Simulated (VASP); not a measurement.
# LiPb (Pm-3m) in VASP: further runs, part 2 of 2

VASP 6.6.1. The steps go on from the part before.

## (4) Relaxation of cell and atoms, PBEsol, target pressure 15 GPa, at which the enthalpy is minimised

Contents of INCAR:

```
PREC = Accurate ; ENCUT = 600
EDIFF = 1E-6 ; ISMEAR = -1
SIGMA = 0.1 ; LREAL = F
LASPH = T ; NELM = 60
ALGO = Normal ; ISIF = 3
LWAVE = F ; LCHARG = F
GGA = PS ; IBRION = 2
NSW = 100 ; EDIFFG = -0.002
PSTRESS = 150.0
```

Contents of KPOINTS:

```
Automatic mesh
0
Gamma
  14 14 14
```

Contents of POSCAR:

```
LiPb
1.0
    3.5125661607      0.0000000000      0.0000000000
    0.0000000000      3.5125661607      0.0000000000
    0.0000000000      0.0000000000      3.5125661607
Li Pb
1 1
Direct
    0.5000000000      0.5000000000      0.5000000000
    0.0000000000      0.0000000000      0.0000000000
```

Potentials or basis: VASP PAW PBE potentials, release 64 (Li_sv, Pb_d).

Run with:

```bash
> cat potpaw_PBE.64/Li_sv/POTCAR potpaw_PBE.64/Pb_d/POTCAR > POTCAR
> mpirun -np 1 vasp_std > vasp.out
```

OUTCAR:

```text
PREC = Accurate
   ENCUT = 600
   EDIFF = 1E-6
   ISMEAR = -1
   LREAL = F
   LASPH = T
   NELM = 60
   ISIF = 3
   GGA = PS
   IBRION = 2
   NSW = 100
   EDIFFG = -0.002
   PSTRESS = 150.0

 ion  position               nearest neighbor table
   1  0.500  0.500  0.500-   2 3.04   2 3.04   2 3.04   2 3.04   2 3.04   2 3.04   2 3.04   2 3.04

   2  0.000  0.000  0.000-   1 3.04   1 3.04   1 3.04   1 3.04   1 3.04   1 3.04   1 3.04   1 3.04

  LATTYP: Found a simple cubic cell.
 ALAT       =     3.5125661607

  Lattice vectors:

 A1 = (   3.5125661607,   0.0000000000,   0.0000000000)
 A2 = (   0.0000000000,   3.5125661607,   0.0000000000)
 A3 = (   0.0000000000,   0.0000000000,   3.5125661607)

Analysis of symmetry for initial positions (statically):
=====================================================================
 Subroutine PRICEL returns:
 Original cell was already a primitive cell.

 Routine SETGRP: Setting up the symmetry group for a
 simple cubic supercell.

 Subroutine GETGRP returns: Found 48 space group operations
 (whereof 48 operations were pure point group operations)
 out of a pool of 48 trial point group operations.

The static configuration has the point symmetry O_h .

Analysis of symmetry for dynamics (positions and initial velocities):
=====================================================================
 Subroutine PRICEL returns:
 Original cell was already a primitive cell.

 Routine SETGRP: Setting up the symmetry group for a
 simple cubic supercell.

 Subroutine GETGRP returns: Found 48 space group operations
 (whereof 48 operations were pure point group operations)
 out of a pool of 48 trial point group operations.

The dynamic configuration has the point symmetry O_h .

 Subroutine INISYM returns: Found 48 space group operations
 (whereof 48 operations are pure point group operations),
 and found     1 'primitive' translations

----------------------------------------------------------------------------------------

                                     Primitive cell

  volume of cell :      43.3385

  direct lattice vectors                    reciprocal lattice vectors
     3.512566161  0.000000000  0.000000000     0.284692146  0.000000000  0.000000000
     0.000000000  3.512566161  0.000000000     0.000000000  0.284692146  0.000000000
     0.000000000  0.000000000  3.512566161     0.000000000  0.000000000  0.284692146

  length of vectors
     3.512566161  3.512566161  3.512566161     0.284692146  0.284692146  0.284692146

  position of ions in fractional coordinates (direct lattice)
     0.500000000  0.500000000  0.500000000
     0.000000000  0.000000000  0.000000000

  ion indices of the primitive-cell ions
   primitive index   ion index
                 1           1
                 2           2

----------------------------------------------------------------------------------------

 KPOINTS: Automatic mesh

Automatic generation of k-mesh.
 Grid dimensions read from file:
 generate k-points for:   14   14   14

 Generating k-lattice:

  Cartesian coordinates                     Fractional coordinates (reciprocal lattice)
     0.020335153  0.000000000  0.000000000     0.071428571  0.000000000  0.000000000
     0.000000000  0.020335153  0.000000000     0.000000000  0.071428571  0.000000000
     0.000000000  0.000000000  0.020335153     0.000000000  0.000000000  0.071428571

  Length of vectors
     0.020335153  0.020335153  0.020335153

  Shift w.r.t. Gamma in fractional coordinates (k-lattice)
     0.000000000  0.000000000  0.000000000

 Subroutine IBZKPT returns following result:
 ===========================================

 Found    120 irreducible k-points:

 Following reciprocal coordinates:
            Coordinates               Weight
  0.000000  0.000000  0.000000      1.000000
  0.071429  0.000000  0.000000      6.000000
  0.142857  0.000000  0.000000      6.000000
  0.214286  0.000000  0.000000      6.000000
  0.285714  0.000000  0.000000      6.000000
  0.357143  0.000000  0.000000      6.000000
[... 16 lines left out ...]
  0.285714  0.214286  0.000000     24.000000
  0.357143  0.214286  0.000000     24.000000
 [... further k-points ...]
   k-points           NKPTS =    120   k-points in BZ     NKDIM =    120   number of bands    NBANDS=     12
   number of dos      NEDOS =    301   number of ions     NIONS =      2
   total plane-waves  NPLWV =  21952
   dimension x,y,z NGX =    28 NGY =   28 NGZ =   28
   dimension x,y,z NGXF=    56 NGYF=   56 NGZF=   56
   ions per type =               1   1
   NGX,Y,Z   is equivalent  to a cutoff of  13.25, 13.25, 13.25 a.u.
   NGXF,Y,Z  is equivalent  to a cutoff of  26.50, 26.50, 26.50 a.u.
 SYSTEM =  unknown system
   PREC   = accura    normal or accurate (medium, high low for compatibility)
   ISTART =      0    job   : 0-new  1-cont  2-samecut
   ICHARG =      2    charge: 1-file 2-atom 10-const
   ISPIN  =      1    spin polarized calculation?
   LNONCOLLINEAR =      F non collinear calculations
   LSORBIT =      F    spin-orbit coupling
   LASPH  =      T    aspherical Exc in radial PAW
   ENCUT  =  600.0 eV  44.10 Ry    6.64 a.u.   7.02  7.02  7.02*2*pi/ulx,y,z
   NELM   =     60;   NELMIN=  2; NELMDL= -5     # of ELM steps
   EDIFF  = 0.1E-05   stopping-criterion for ELM
   LREAL  =      F    real-space projection
   EDIFFG = -.2E-02   stopping-criterion for IOM
   NSW    =    100    number of steps for IOM
   IBRION =      2    ionic relax: 0-MD 1-quasi-New 2-CG
   NFREE  =      1    steps in history (QN), initial steepest desc. (CG)
   ISIF   =      3    stress and relaxation
   ISYM   =      2    0-nonsym 1-usesym 2-fastsym
   POTIM  = 0.5000    time-step for ionic-motion
   TEBEG  =    0.0;   TEEND  =   0.0 temperature during run
   PSTRESS=  150.0 pullay stress
   NELECT =      17.0000    total number of electrons
   NUPDOWN=      -1.0000    fix difference up-down
   EMIN   =  10.00;   EMAX   =-10.00  energy-range for DOS
   EFERMI =   0.00;   METHOD = LEGACY
   ISMEAR =    -1;   SIGMA  =   0.10  broadening in eV -4-tet -1-fermi 0-gaus
   EFERMI_NEDOS =   21; number of points for ismear=-14 and -15
   IALGO  =     38    algorithm
   IMIX   =      4    mixing-type and parameters
     AMIX     =   0.40;   BMIX     =  1.00
     AMIX_MAG =   1.60;   BMIX_MAG =  1.00
  volume/ion in A,a.u.               =      21.67       146.23
  Fermi-wavevector in a.u.,A,eV,Ry     =   1.198395  2.264638 19.540012  1.436150
  Thomas-Fermi vector in A             =   2.334285
   LORBIT       =      0    0 simple, 1 ext, 2 COOP (PROOUT), +10 PAW based schemes
   GGA     = PS    functional components
   LHFCALC =     F    Hartree Fock is set to
   AEXX    =    0.0000 exact exchange contribution
   IVDW    =     0    specifies the selected vdW correction
   LEPSILON=     F    determine dielectric tensor
   LRPA    =     F    only Hartree local field effects (RPA)
 conjugate gradient relaxation of ions
 non-spin polarized calculation
  energy-cutoff  :      600.00
  volume of cell :       43.34
 maximum number of plane-waves:      1472
   NGX = 15   NGY = 15   NGZ = 15

--------------------------------------- Ionic step        1  -------------------------------------------

 number of electron      17.0000015 magnetization

 Free energy of the ion-electron system (eV)
  ---------------------------------------------------
  ext. energy  EPLUGINS =         0.00000000
  ---------------------------------------------------
  free energy    TOTEN  =        -6.56993473 eV

  energy without entropy =       -6.54946007  energy(sigma->0) =       -6.55969740

 E-fermi :   5.6015     XC(G=0):  -9.6618

 val. band max:        5.5723829384   @ k =   0.2857   0.2143   0.0000
 cond. band min:       5.6285326555   @ k =   0.2857   0.2143   0.0714
 fundamental gap:      0.0561497171
 Fermi energy:         5.6015276274

 k-point     1 :       0.0000    0.0000    0.0000
  band No.  band energies     occupation
      1     -40.3646      2.00000
      2     -11.2274      2.00000
      3     -11.2274      2.00000
      4     -10.9629      2.00000
      5     -10.9629      2.00000
      6     -10.9629      2.00000
      7      -5.0117      2.00000
      8       7.9112      0.00000
      9       7.9112      0.00000
     10       7.9112      0.00000
     11      11.2637      0.00000
     12      12.1215      0.00000
[... 454 lines left out ...]
  energy  without entropy=       -6.2034270452  energy(sigma->0) =       -6.21194219

  enthalpy is  TOTEN    =        -3.0413486991 eV   P V=        3.1791086279

[... ionic steps 4 to 16 ...]

--------------------------------------- Ionic step       17  -------------------------------------------

 number of electron      17.0000012 magnetization

------------------------ aborting loop because EDIFF is reached ----------------------------------------
[... 71 lines left out ...]
--------------------------------------- Ionic step       19  -------------------------------------------

 number of electron      17.0000012 magnetization

 Free energy of the ion-electron system (eV)
  ---------------------------------------------------
  ext. energy  EPLUGINS =         0.00000000
  ---------------------------------------------------
  free energy    TOTEN  =        -6.22128351 eV

  energy without entropy =       -6.20425033  energy(sigma->0) =       -6.21276692

 E-fermi :   8.3010     XC(G=0): -10.7602

 val. band max:        8.2781964204   @ k =   0.2857   0.2143   0.0000
 cond. band min:       8.3304270357   @ k =   0.3571   0.2857   0.2857
 fundamental gap:      0.0522306154
 Fermi energy:         8.3009750109

 k-point     1 :       0.0000    0.0000    0.0000
  band No.  band energies     occupation
      1     -37.8382      2.00000
      2      -9.1336      2.00000
      3      -9.1336      2.00000
      4      -8.5761      2.00000
      5      -8.5761      2.00000
      6      -8.5761      2.00000
      7      -3.9447      2.00000
      8      10.6956      0.00000
      9      10.6956      0.00000
     10      10.6956      0.00000
     11      15.4565      0.00000
     12      15.4565      0.00000
[... 378 lines left out ...]
  energy  without entropy=       -6.2042503267  energy(sigma->0) =       -6.21276692

  enthalpy is  TOTEN    =        -3.0413498431 eV   P V=        3.1799336686

 reached required accuracy - stopping structural energy minimisation
```

CONTCAR:

```text
LiPb
   1.00000000000000
     3.2385141188180313    0.0000000000000000    0.0000000000000000
     0.0000000000000000    3.2385141188180322    0.0000000000000000
    -0.0000000000000000   -0.0000000000000000    3.2385141188180318
  Li              Pb
     1     1
Direct
     0.5000000000000000    0.5000000000000000    0.5000000000000000
     0.0000000000000000    0.0000000000000000    0.0000000000000000

  0.00000000E+00  0.00000000E+00  0.00000000E+00
  0.00000000E+00  0.00000000E+00  0.00000000E+00
```

Run time: 3.1 min. Hardware: 1 thread of Intel Xeon 6975P-C (Granite Rapids), shared host; peak memory 0.23 GiB.

What came out:

* Free energy: -6.2213 eV
* Relaxed volume: 16.98 Å³/atom
* Relaxed cell: a = 3.239 Å, b = 3.239 Å, c = 3.239 Å, α = 90.00°, β = 90.00°, γ = 90.00°
* Space group after relaxing (to 0.1 Å): Pm-3m (No. 221)
* Energy change on relaxing (the run minimises the enthalpy): +174.3 meV/atom
* Ionic steps: 19
* Pressure after relaxing: 15.0 GPa
* Band gap on the k mesh: zero (an odd number of electrons rules out a gap without spin polarisation)

Step by step:
```csv
step,energy change (eV),largest force (eV/Å),pressure (GPa),volume (Å³)
1,0.0000,0.0000,-0.07,43.34
2,0.6012,0.0000,22.30,31.77
3,0.3495,0.0000,15.06,33.96
4,0.3335,0.0000,14.55,34.13
5,0.3340,0.0000,14.56,34.12
6,0.3354,0.0000,14.58,34.11
7,0.3354,0.0000,14.60,34.11
8,0.3355,0.0000,14.60,34.11
9,0.3356,0.0000,14.59,34.11
10,0.3358,0.0000,14.58,34.10
11,0.3363,0.0000,14.63,34.10
12,0.3372,0.0000,14.65,34.09
13,0.3390,0.0000,14.68,34.07
14,0.3427,0.0000,14.77,34.03
15,0.3502,0.0000,15.03,33.95
16,0.3492,0.0000,15.04,33.96
17,0.3460,0.0000,14.94,33.99
18,0.3479,0.0000,14.95,33.97
19,0.3487,0.0000,15.00,33.97
```

Final structure:
```
Li Pb
1.0
     3.23851    0.00000    0.00000
     0.00000    3.23851    0.00000
     0.00000    0.00000    3.23851
Li Pb
1 1
Direct
  0.50000 0.50000 0.50000
  0.00000 0.00000 0.00000
```

Caveat: the cutoff is under 1.25 times the usual one of these potentials, so pressure, stress and relaxed cells hold a basis-set (Pulay) error; the cell is relaxed towards a set pressure, so the run minimises the enthalpy, not the energy; the volume moved by over 15 % at a fixed basis, so the end points are rough; the PAW data sets were made with another functional, which shifts forces and pressure a little; spin-orbit coupling is left out, which moves the levels of the heavy elements.

## (5) The runs side by side

| cell | gap on the mesh (eV) | pressure (GPa) |
| --- | --- | --- |
| relaxed to 7 GPa | none | 7.0 |
| relaxed to 10 GPa | none | 10.0 |
| relaxed to 15 GPa | none | 15.0 |

Alike in all rows: task relaxation of cell and atoms; level PBEsol; potentials or basis VASP PAW PBE potentials, release 64 (Li_sv, Pb_d); no spin polarisation; k mesh 14 × 14 × 14; cutoff (eV) 600; smearing fermi-dirac 0.1 eV.

Caveats: the cutoff is under 1.25 times the usual one of these potentials, so pressure, stress and relaxed cells hold a basis-set (Pulay) error; the cell is relaxed towards a set pressure, so the run minimises the enthalpy, not the energy; the PAW data sets were made with another functional, which shifts forces and pressure a little; spin-orbit coupling is left out, which moves the levels of the heavy elements; the volume moved by over 15 % at a fixed basis, so the end points are rough (at least some runs).

Total energies depend on the potentials used, so only differences within one code and one set of settings carry meaning.

The gap in the log of VASP goes by the Fermi energy; the results here count the filled bands.